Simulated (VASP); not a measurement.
Here is a VASP 6.6.1 calculation.

The input POSCAR:

```
AsP
1.0
    1.8426322155      1.0638442056      3.3262746275
   -1.8426322155      1.0638442056      3.3262746275
    0.0000000000     -2.1276884113      3.3262746275
As P
1 1
Direct
    0.7725230000      0.7725230000      0.7725230000
    0.2274770000      0.2274770000      0.2274770000
```

File INCAR.step1:

```
SYSTEM = AsP
PREC = Accurate
ENCUT = 900
EDIFF = 1E-6
ISMEAR = 0
SIGMA = 0.05
LREAL = .FALSE.
LASPH = .TRUE.
NELM = 80
ALGO = Fast
ISIF = 2
LWAVE = .FALSE.
LCHARG = .TRUE.
MAGMOM = 0 0 0 0 0 0
LSORBIT = .TRUE.
GGA_COMPAT = .FALSE.
GGA = PE
IVDW = 3
NELMDL = -12
```

The input KPOINTS.step1:

```
Automatic mesh
0
G
  7 7 7
  0 0 0
```

File INCAR.step2:

```
SYSTEM = AsP
PREC = Accurate
ENCUT = 900
EDIFF = 1E-6
ISMEAR = -5
SIGMA = 0.05
LREAL = .FALSE.
LASPH = .TRUE.
NELM = 80
ALGO = Fast
ISIF = 2
LWAVE = .FALSE.
LCHARG = .FALSE.
MAGMOM = 0 0 0 0 0 0
LORBIT = 10
LSORBIT = .TRUE.
GGA_COMPAT = .FALSE.
GGA = PE
IVDW = 3
NELMDL = -12
NEDOS = 1001
ICHARG = 11
```

KPOINTS.step2

```
Automatic mesh
0
G
  11 11 11
  0 0 0
```

Potentials or basis: VASP PAW PBE potentials, release 64 (As, P_h).

Command:

```console
$ cat potpaw_PBE.64/As/POTCAR potpaw_PBE.64/P_h/POTCAR > POTCAR
$ cp INCAR.step1 INCAR
$ cp KPOINTS.step1 KPOINTS
$ mpirun -np 1 vasp_ncl > vasp.out
$ cp INCAR.step2 INCAR
$ cp KPOINTS.step2 KPOINTS
$ mpirun -np 1 vasp_ncl > vasp.out
```

(1) Predict the dispersion energy per atom.

## Answers

(1) -0.265 eV.

Run time: the VASP run behind this (2 atoms in its input) needed 13 min of wall time on one MPI rank of Intel Xeon 6975P-C (Granite Rapids). The host was shared, so the time is rough.
